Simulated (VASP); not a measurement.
Here is a VASP 6.6.1 calculation.

Contents of POSCAR:

```
Te2Au
1.0
    4.2587199432      0.0000000000      0.0000000000
   -2.1293599716      3.6881596584      0.0000000000
    0.0000000000      0.0000000000      5.3077845568
Te Au
2 1
Direct
    0.6666666667      0.3333333333      0.2829520215
    0.3333333333      0.6666666667      0.7170479785
    0.0000000000      0.0000000000      0.0000000000
```

Contents of INCAR.step1:

```
PREC     = Accurate       # precision mode
ENCUT    = 520            # plane-wave cutoff, eV
ISMEAR   = 0              # smearing method
SIGMA    = 0.1            # smearing width, eV
LREAL    = F              # projectors in reciprocal space
LASPH    = T              # aspherical terms in the spheres
NELM     = 60             # most SCF steps
NBANDS   = 18             # bands
GGA      = PE             # functional
ALGO     = Normal         # electronic algorithm
EDIFF    = 1E-4           # SCF threshold, eV
LWAVE    = T              # write WAVECAR
LCHARG   = F              # write CHGCAR
```

File INCAR.step2:

```
PREC     = Accurate       # precision mode
ENCUT    = 520            # plane-wave cutoff, eV
EDIFF    = 1E-6           # SCF threshold, eV
ISMEAR   = 0              # smearing method
SIGMA    = 0.1            # smearing width, eV
LREAL    = F              # projectors in reciprocal space
LASPH    = T              # aspherical terms in the spheres
NELM     = 60             # most SCF steps
ALGO     = Normal         # electronic algorithm
ISIF     = 2              # what is computed and relaxed
LWAVE    = F              # write WAVECAR
LCHARG   = T              # write CHGCAR
METAGGA  = R2SCAN         # meta-GGA
LMIXTAU  = T            
LELF     = T              # ELF
LVHAR    = T            
NBANDS   = 18             # bands
ISTART   = 1
```

KPOINTS

```
regular mesh
0
Gamma
  12 12 8
```

Potentials or basis: VASP PAW PBE potentials, release 64 (Te, Au).

Run with:

```console
$ cat potpaw_PBE.64/Te/POTCAR potpaw_PBE.64/Au/POTCAR > POTCAR
$ cp INCAR.step1 INCAR
$ mpirun -np 1 vasp_std > vasp.out
$ cp INCAR.step2 INCAR
$ mpirun -np 1 vasp_std > vasp.out
```

(1) Predict the pressure.

(2) What does it give for the band gap on the k mesh?

Results:

(1) -3.7 GPa.

(2) zero (an odd number of electrons rules out a gap without spin polarisation).

Caveat: the cell stands under tension; the PAW data sets were made with another functional, which shifts forces and pressure a little; spin-orbit coupling is left out, which moves the levels of the heavy elements.

Run time: the r2SCAN single point behind this (3 atoms in its input) needed 3.5 min (wall time) on one MPI rank of Intel Xeon 6975P-C (Granite Rapids). The host was shared with other jobs.
